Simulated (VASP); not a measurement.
**Bi2Te3 (Tellurobismuthite): cell size against the level of theory**

Aim: relax Bi2Te3 (Tellurobismuthite) at several levels and hold each cell against experiment. The levels: PBE, LDA, r2SCAN and PBE + D3(BJ). LASPH is on for some levels and off for others; the table marks which. The start is a cell from a database of measured crystal structures.

Main program and level: VASP 6.6.1; PBE; plane waves and PAW (Bi_d, Te), in the first sound run; inputs show where later runs differ.

The experiments to compare with:

“Unexplored photoluminescence from bulk and mechanically exfoliated few layers of Bi2Te3” (2018, pmc:6004008) reports for Bi2Te3, rhombohedral tetradymite-type layered structure, by powder XRD, Rietveld refinement (powder from self-flux grown single crystal, 300 K): lattice constant a (a, hexagonal setting) 4.3866 ± 0.0002 Å [measurement temperature not stated; room temperature presumed]; lattice constant c (c, hexagonal setting) 30.4978 ± 0.0013 Å [measurement temperature not stated; room temperature presumed].

Most raw output is cut from this account.

The database entry behind the starting cell differs from later determinations by our own check (a about 0.25 % long), so it need not match the best structure at ambient conditions.

### 1. Starting point

Before any relaxation, the start is as follows. It takes space group R-3m (No. 166, trigonal). The conventional cell has a = 4.395 Å, b = 4.395 Å, c = 30.440 Å, α = 90.00°, β = 90.00°, γ = 120.00°. Nearest to Bi lie 6 Te at 3.07 to 3.26 Å. Nearest to Te lie 6 Bi at 3.26 Å. Te has 3 Bi at 3.07 Å nearest. Farther neighbours and most contacts between anions are not listed.

### 2. Relaxation with PBE

Properties are meant for the cell that this level of theory prefers, so cell and atoms are relaxed first (ISIF = 3) until forces and stress are small; EDIFFG sets the threshold. PBE, the usual starting point, adds the gradient of the density.

File INCAR:

```
SYSTEM = Bi2Te3
PREC = Accurate
ENCUT = 520
EDIFF = 1E-06
NELM = 100
ISMEAR = -1
SIGMA = 0.05
LREAL = .FALSE.
ALGO = Normal
GGA = PE
NBANDS = 30
LORBIT = 11
LWAVE = .FALSE.
LCHARG = .FALSE.
KPAR = 2
IBRION = 2
NSW = 60
ISIF = 3
EDIFFG = -0.01
```

File POSCAR:

```
Bi2Te3
1.0
   -2.1975000000      3.8061816496      0.0000000000
    2.1975000000      3.8061816496      0.0000000000
   -2.1975000000     -1.2687272165    -10.1466666667
Bi Te
2 3
Direct
    0.4004600000      0.1990800000      0.7986200000
    0.5995400000      0.8009200000      0.2013800000
    0.0000000000      0.0000000000      0.0000000000
    0.7903000000      0.4194000000      0.6291000000
    0.2097000000      0.5806000000      0.3709000000
```

File KPOINTS:

```
Automatic mesh
0
Gamma
6 6 6
0 0 0
```

PAW data sets: Bi_d and Te (PBE family, release 64).

Command:

```sh
$ mpirun -np 2 vasp_std
```

Run time: 8.6 min. Hardware: 2 MPI ranks of Intel Xeon 6975P-C (Granite Rapids), shared host; peak memory 0.8 GiB.

The gap is read on the k-mesh alone, so it is an upper bound where the band edges lie off the mesh. The bonds form layers, held to each other by dispersion, which PBE lacks, so the spacing between them is unreliable. The run keeps the 12 symmetry operations of its start, so it cannot find a distortion of lower symmetry.

Relaxation path:

```tsv
step	energy less that of the first step (eV)	largest force (eV/Å)	pressure (GPa)	volume (Å³)
1	0.0000	0.1286	1.91	169.74
2	-0.0240	0.3163	-0.98	179.87
3	-0.0367	0.1775	0.03	176.00
4	-0.0367	0.1825	-0.01	176.12
5	-0.0394	0.1471	-0.03	176.51
6	-0.0432	0.1171	-0.06	177.67
7	-0.0460	0.0993	0.05	177.50
8	-0.0505	0.0444	0.38	176.99
9	-0.0520	0.0239	0.29	177.43
10	-0.0541	0.0498	0.08	178.46
11	-0.0538	0.1349	-0.31	180.53
12	-0.0547	0.0878	-0.09	179.38
13	-0.0554	0.0824	-0.09	179.60
14	-0.0570	0.0664	-0.08	180.24
15	-0.0586	0.0382	-0.04	181.51
16	-0.0587	0.0304	-0.02	181.88
17	-0.0589	0.0013	0.05	181.61
18	-0.0589	0.0030	0.05	181.62
19	-0.0589	0.0067	-0.02	181.95
```

```tsv
conventional cell, symmetrised	before	after	change
a (Å)	4.395	4.447	+1.2 %
b (Å)	4.395	4.447	+1.2 %
c (Å)	30.440	31.865	+4.7 %
volume (Å³/atom)	33.95	36.39	+7.2 %
```

The atoms that moved most (Å, as changes of fractional coordinates times the final cell):

```tsv
atom	dx	dy	dz	length
Te5	0.000	0.000	0.163	0.163
Te4	0.000	0.000	-0.163	0.163
Bi1	0.000	0.000	-0.087	0.087
Bi2	0.000	0.000	0.087	0.087
```

Final coordinates:

```cif
data_structure
_symmetry_space_group_name_H-M 'P 1'
_symmetry_Int_Tables_number 1
_cell_length_a 4.4475
_cell_length_b 4.4475
_cell_length_c 10.9277
_cell_angle_alpha 101.741
_cell_angle_beta 90.000
_cell_angle_gamma 60.000
_cell_volume 181.95
loop_
_atom_site_label
_atom_site_type_symbol
_atom_site_fract_x
_atom_site_fract_y
_atom_site_fract_z
_atom_site_occupancy
Bi1 Bi 0.39774 0.20453 0.80679 1
Bi2 Bi 0.60226 0.79547 0.19321 1
Te3 Te 0.00000 0.00000 0.00000 1
Te4 Te 0.78519 0.42963 0.64444 1
Te5 Te 0.21481 0.57037 0.35556 1
```

Numbers from this step:

* electrons: 48
* bands: 30
* irreducible k-points: 32
* symmetry operations: 12
* free energy (TOTEN): -18.40 eV
* Fermi energy: 5.399 eV
* pressure: -0.02269 GPa
* metallic: no
* valence top at k: 0, 0, 0
* conduction bottom at k: 0, 0, 0
* least direct gap at k: 0, 0, 0
* SCF cycles over all ionic steps: 141
* gap on the k-mesh: 0.4792 eV
* least direct gap on the k-mesh: 0.4792 eV

It ends with a largest force of 0.007 eV/Å and a pressure of -0.02 GPa. The volume lies +7.2 % from that of the database's start. The conventional cell has a = 4.447 and c = 31.865 Å.

### 3. Relaxation with LDA

This step: LDA; plane waves and PAW (Bi_d, Te) (VASP 6.6.1).

LDA, the lowest rung, knows the local density alone.

Edit INCAR of step 2 so:

```diff
@@ -9,3 +9,3 @@
 ALGO = Normal
-GGA = PE
+GGA = CA
 NBANDS = 30
```

POSCAR is that of step 2.

KPOINTS is that of step 2.

Command:

```sh
$ mpirun -np 2 vasp_std
```

The job ended after 6.6 min (2 MPI ranks; peak memory 0.68 GiB; 12 min of CPU time).

The PAW data sets were made with PBE, though LDA sets exist; this is a small mismatch.

The steps of the relaxation:

```tsv
step	energy less that of the first step (eV)	largest force (eV/Å)	pressure (GPa)	volume (Å³)
1	0.0000	0.0963	-1.51	169.74
2	-0.0141	0.2607	1.09	162.02
3	-0.0235	0.1596	0.01	164.95
4	-0.0266	0.0827	-0.01	164.64
5	-0.0273	0.0815	-0.02	164.12
6	-0.0277	0.0257	0.02	164.31
7	-0.0277	0.0234	0.02	164.32
8	-0.0279	0.0223	-0.03	164.42
9	-0.0280	0.0220	-0.14	164.67
10	-0.0280	0.0198	-0.15	164.65
11	-0.0282	0.0159	-0.13	164.57
12	-0.0283	0.0123	-0.09	164.41
13	-0.0282	0.0203	-0.01	164.09
14	-0.0283	0.0155	-0.06	164.29
15	-0.0284	0.0166	-0.04	164.22
16	-0.0285	0.0191	0.04	163.99
17	-0.0285	0.0142	0.02	164.01
18	-0.0285	0.0113	-0.01	164.06
19	-0.0285	0.0096	-0.02	164.06
```

```tsv
conventional cell, symmetrised	before	after	change
a (Å)	4.395	4.359	-0.8 %
b (Å)	4.395	4.359	-0.8 %
c (Å)	30.440	29.916	-1.7 %
volume (Å³/atom)	33.95	32.81	-3.3 %
```

The atoms that moved most (Å, as changes of fractional coordinates times the final cell):

```tsv
atom	dx	dy	dz	length
Te4	0.000	0.000	0.025	0.025
Te5	0.000	0.000	-0.025	0.025
Bi1	0.000	0.000	-0.009	0.009
Bi2	0.000	0.000	0.009	0.009
```

The relaxed structure:

```xyz
5
Lattice="-2.1793 3.7746 0.0000 2.1793 3.7746 0.0000 -2.1793 -1.2582 -9.9721" Properties=species:S:1:pos:R:3 pbc="T T T"
Bi   -2.1793    1.2582   -7.9731
Bi    0.0000    5.0328   -1.9990
Te    0.0000    0.0000    0.0000
Te   -2.1793    3.7746   -6.2487
Te    0.0000    2.5164   -3.7234
```

This step gave:

| Quantity | Value |
| --- | --- |
| free energy (TOTEN) | -21.70 eV |
| energy at zero smearing | -21.69 eV |
| Fermi energy | 6.432 eV |
| pressure | -0.01562 GPa |
| SCF cycles over all ionic steps | 109 |
| gap on the k-mesh | 0.1465 eV |
| least direct gap on the k-mesh | 0.1465 eV |

It ends at 32.81 Å³/atom, -3.3 % from the start, with -0.02 GPa left. The conventional cell has a = 4.359 and c = 29.916 Å.

### 4. Relaxation with r2SCAN

This step: r2SCAN; plane waves and PAW (Bi_d, Te) (VASP 6.6.1).

r2SCAN adds the kinetic-energy density, costs more than a GGA and is run with LASPH.

Edit INCAR of step 3 so:

```diff
@@ -9,3 +9,4 @@
 ALGO = Normal
-GGA = CA
+METAGGA = R2SCAN
+LASPH = .TRUE.
 NBANDS = 30
```

POSCAR is that of step 3.

KPOINTS is that of step 3.

Command:

```sh
$ mpirun -np 2 vasp_std
```

It took 27 min on 2 MPI ranks; peak memory 0.85 GiB.

The bonds form layers, held to each other by dispersion, which r2SCAN holds only at short range, so the spacing between them may come out too wide. The PAW data sets were made with PBE, which is usual practice but a small mismatch for other functionals.

Relaxation path:

```tsv
step	energy less that of the first step (eV)	largest force (eV/Å)	pressure (GPa)	volume (Å³)
1	0.0000	0.1622	1.32	169.74
2	-0.0161	0.3720	-0.69	176.68
3	-0.0200	0.3084	-0.10	174.49
4	-0.0280	0.2348	-0.08	175.00
5	-0.0387	0.2668	0.04	176.53
6	-0.0463	0.2228	-0.07	177.24
7	-0.0621	0.0912	-0.32	179.36
8	-0.0665	0.1877	-0.68	183.60
9	-0.0687	0.1412	-0.57	182.06
10	-0.0730	0.0783	-0.19	181.25
11	-0.0738	0.0623	0.03	180.77
12	-0.0740	0.0435	0.04	180.85
13	-0.0744	0.0072	0.06	181.09
14	-0.0744	0.0113	0.05	181.12
15	-0.0744	0.0094	-0.03	181.39
```

```tsv
conventional cell, symmetrised	before	after	change
a (Å)	4.395	4.418	+0.5 %
b (Å)	4.395	4.418	+0.5 %
c (Å)	30.440	32.189	+5.7 %
volume (Å³/atom)	33.95	36.28	+6.9 %
```

The atoms that moved most (Å, as changes of fractional coordinates times the final cell):

```tsv
atom	dx	dy	dz	length
Te5	0.000	0.000	0.217	0.217
Te4	0.000	0.000	-0.217	0.217
Bi2	0.000	0.000	0.109	0.109
Bi1	0.000	0.000	-0.109	0.109
```

The relaxed structure:

```xyz
5
Lattice="-2.2091 3.8263 0.0000 2.2091 3.8263 0.0000 -2.2091 -1.2754 -10.7298" Properties=species:S:1:pos:R:3 pbc="T T T"
Bi   -2.2091    1.2754   -8.6778
Bi    0.0000    5.1017   -2.0520
Te    0.0000    0.0000    0.0000
Te   -2.2091    3.8263   -6.9668
Te    0.0000    2.5509   -3.7630
```

It ends at 36.28 Å³/atom, +6.9 % from the start, with -0.03 GPa left. The conventional cell has a = 4.418 and c = 32.189 Å.

### 5. Relaxation with PBE + D3(BJ)

This step: PBE with D3(BJ); plane waves and PAW (Bi_d, Te) (VASP 6.6.1).

A dispersion term adds the long-range attraction that semilocal functionals lack. D3 with Becke-Johnson damping keeps a finite attraction at short range.

Edit INCAR of step 4 so:

```diff
@@ -9,4 +9,4 @@
 ALGO = Normal
-METAGGA = R2SCAN
-LASPH = .TRUE.
+GGA = PE
+IVDW = 12
 NBANDS = 30
```

POSCAR is that of step 4.

KPOINTS is that of step 4.

Command:

```sh
$ mpirun -np 2 vasp_std
```

Wall time 2.8 min (2 MPI ranks); peak memory 0.82 GiB; 5 min of CPU time.

The steps of the relaxation:

```tsv
step	energy less that of the first step (eV)	largest force (eV/Å)	pressure (GPa)	volume (Å³)
1	0.0000	0.1359	-0.30	169.74
2	-0.0030	0.0865	0.10	168.19
3	-0.0031	0.0811	0.17	167.94
4	-0.0041	0.0133	0.02	168.18
5	-0.0041	0.0081	-0.01	168.18
```

```tsv
conventional cell, symmetrised	before	after	change
a (Å)	4.395	4.383	-0.3 %
b (Å)	4.395	4.383	-0.3 %
c (Å)	30.440	30.325	-0.4 %
volume (Å³/atom)	33.95	33.64	-0.9 %
```

The atoms that moved most (Å, as changes of fractional coordinates times the final cell):

```tsv
atom	dx	dy	dz	length
Bi1	0.000	0.000	-0.014	0.014
Bi2	0.000	0.000	0.014	0.014
Te4	0.000	0.000	0.010	0.010
Te5	0.000	0.000	-0.010	0.010
```

The relaxed structure:

```xyz
5
Lattice="-2.1915 3.7959 0.0000 2.1915 3.7959 0.0000 -2.1915 -1.2653 -10.1082" Properties=species:S:1:pos:R:3 pbc="T T T"
Bi   -2.1915    1.2653   -8.0867
Bi    0.0000    5.0612   -2.0215
Te    0.0000    0.0000    0.0000
Te   -2.1915    3.7959   -6.3494
Te    0.0000    2.5306   -3.7588
```

It ends at 33.64 Å³/atom, -0.9 % from the start, with -0.01 GPa left. The conventional cell has a = 4.383 and c = 30.325 Å. Against plain PBE, the dispersion term moves a by -1.4 % and c by -4.8 %.

### 6. The cells as a table

This step: relaxed cells at several levels; plane waves and PAW (VASP 6.6.1).

This step runs nothing: it gathers the runs above.

Lengths are those of the conventional cell; cost is the wall time of each run, as given at its step, times its ranks, without the set-up around it; LASPH differs between rows, which moves results and costs too. Results by level, by row:

```tsv
level	volume (Å³/atom)	change from the start (%)	a (Å)	c (Å)	cost (core minutes)	LASPH
PBE	36.39	7.2	4.447	31.86	17.2	off
LDA	32.81	-3.3	4.359	29.92	13.1	off
r2SCAN	36.28	6.9	4.418	32.19	53.1	on
PBE + D3(BJ)	33.64	-0.9	4.383	30.32	5.57	off
```

### 7. What came out

- volume, PBE: 36.39 Å³/atom
- volume, LDA: 32.81 Å³/atom
- volume, r2SCAN: 36.28 Å³/atom
- volume, PBE + D3(BJ): 33.64 Å³/atom

What this shows: For Bi2Te3 (Tellurobismuthite) the levels give volumes between 32.81 Å³/atom (LDA) and 36.39 Å³/atom (PBE), a spread of 10.9 %, while the cost of the finished runs spans a factor of 9.5. Within 1 % of experiment on every length: PBE + D3(BJ). The nearest, PBE + D3(BJ), is among the cheap ones. Thermal and zero-point expansion, often some tenths of a per cent in length, bear on this order: with the measured lengths lowered by an assumed 0.4 % the nearest is still PBE + D3(BJ). The costs hold the number of ionic steps as well as the price of the functional. Adding D3(BJ) to PBE changes the volume by -7.6 % (a by -1.4 % and c by -4.8 %). Within 0.02 Å all end in space group R-3m; the runs can't lower the symmetry of the start. Spin-orbit coupling is left out. LASPH is on for some levels and off for others, so differences between them are not the functional's alone. Each is a single relaxation on the plane waves of the start cell, so larger changes of volume carry a basis-set error that was not tested here.

Calculation against experiment:

```
              quantity  measured              PBE              LDA           r2SCAN     PBE + D3(BJ)
lattice constant a (Å)    4.3866   4.447 (+1.4 %)   4.359 (-0.6 %)   4.418 (+0.7 %)   4.383 (-0.1 %)
lattice constant c (Å)   30.4978  31.865 (+4.5 %)  29.916 (-1.9 %)  32.189 (+5.5 %)  30.325 (-0.6 %)
```

Measured values from pmc:6004008 (2018).

How well it matches: For the lattice constant a, of the levels listed nearest comes PBE + D3(BJ) (-0.1 %, good agreement) and farthest PBE (+1.4 %, fair agreement). For the lattice constant c, of the levels listed nearest comes PBE + D3(BJ) (-0.6 %, good agreement) and farthest r2SCAN (+5.5 %, a clear miss). The grades are ours: good and fair within 0.7 and 1.5 % for the lattice constant a and 0.8 and 2 % for the lattice constant c. For lattice constants the calculation has a static lattice, without zero-point motion or thermal expansion (measured at up to 300 K).

[Lines on the potential files, build, host, timing and source positions are cut from VASP's logs without a mark.]

[Logs are printed without paths, hosts, clocks, repeated set-up lines and the standing remarks that a program may print on its own settings, such as how far it seeks lower states.]

[Hosts, paths, dates, database ids (printed as entryN), source tags and the programs' standing remarks are cut or masked in the printed files.]

[A measured line is paired with the nearest computed mode of its activity, which favours agreement.]

[In band tables of VASP the shares of atoms and orbitals are scaled to a sum of 1 inside the atoms' spheres.]
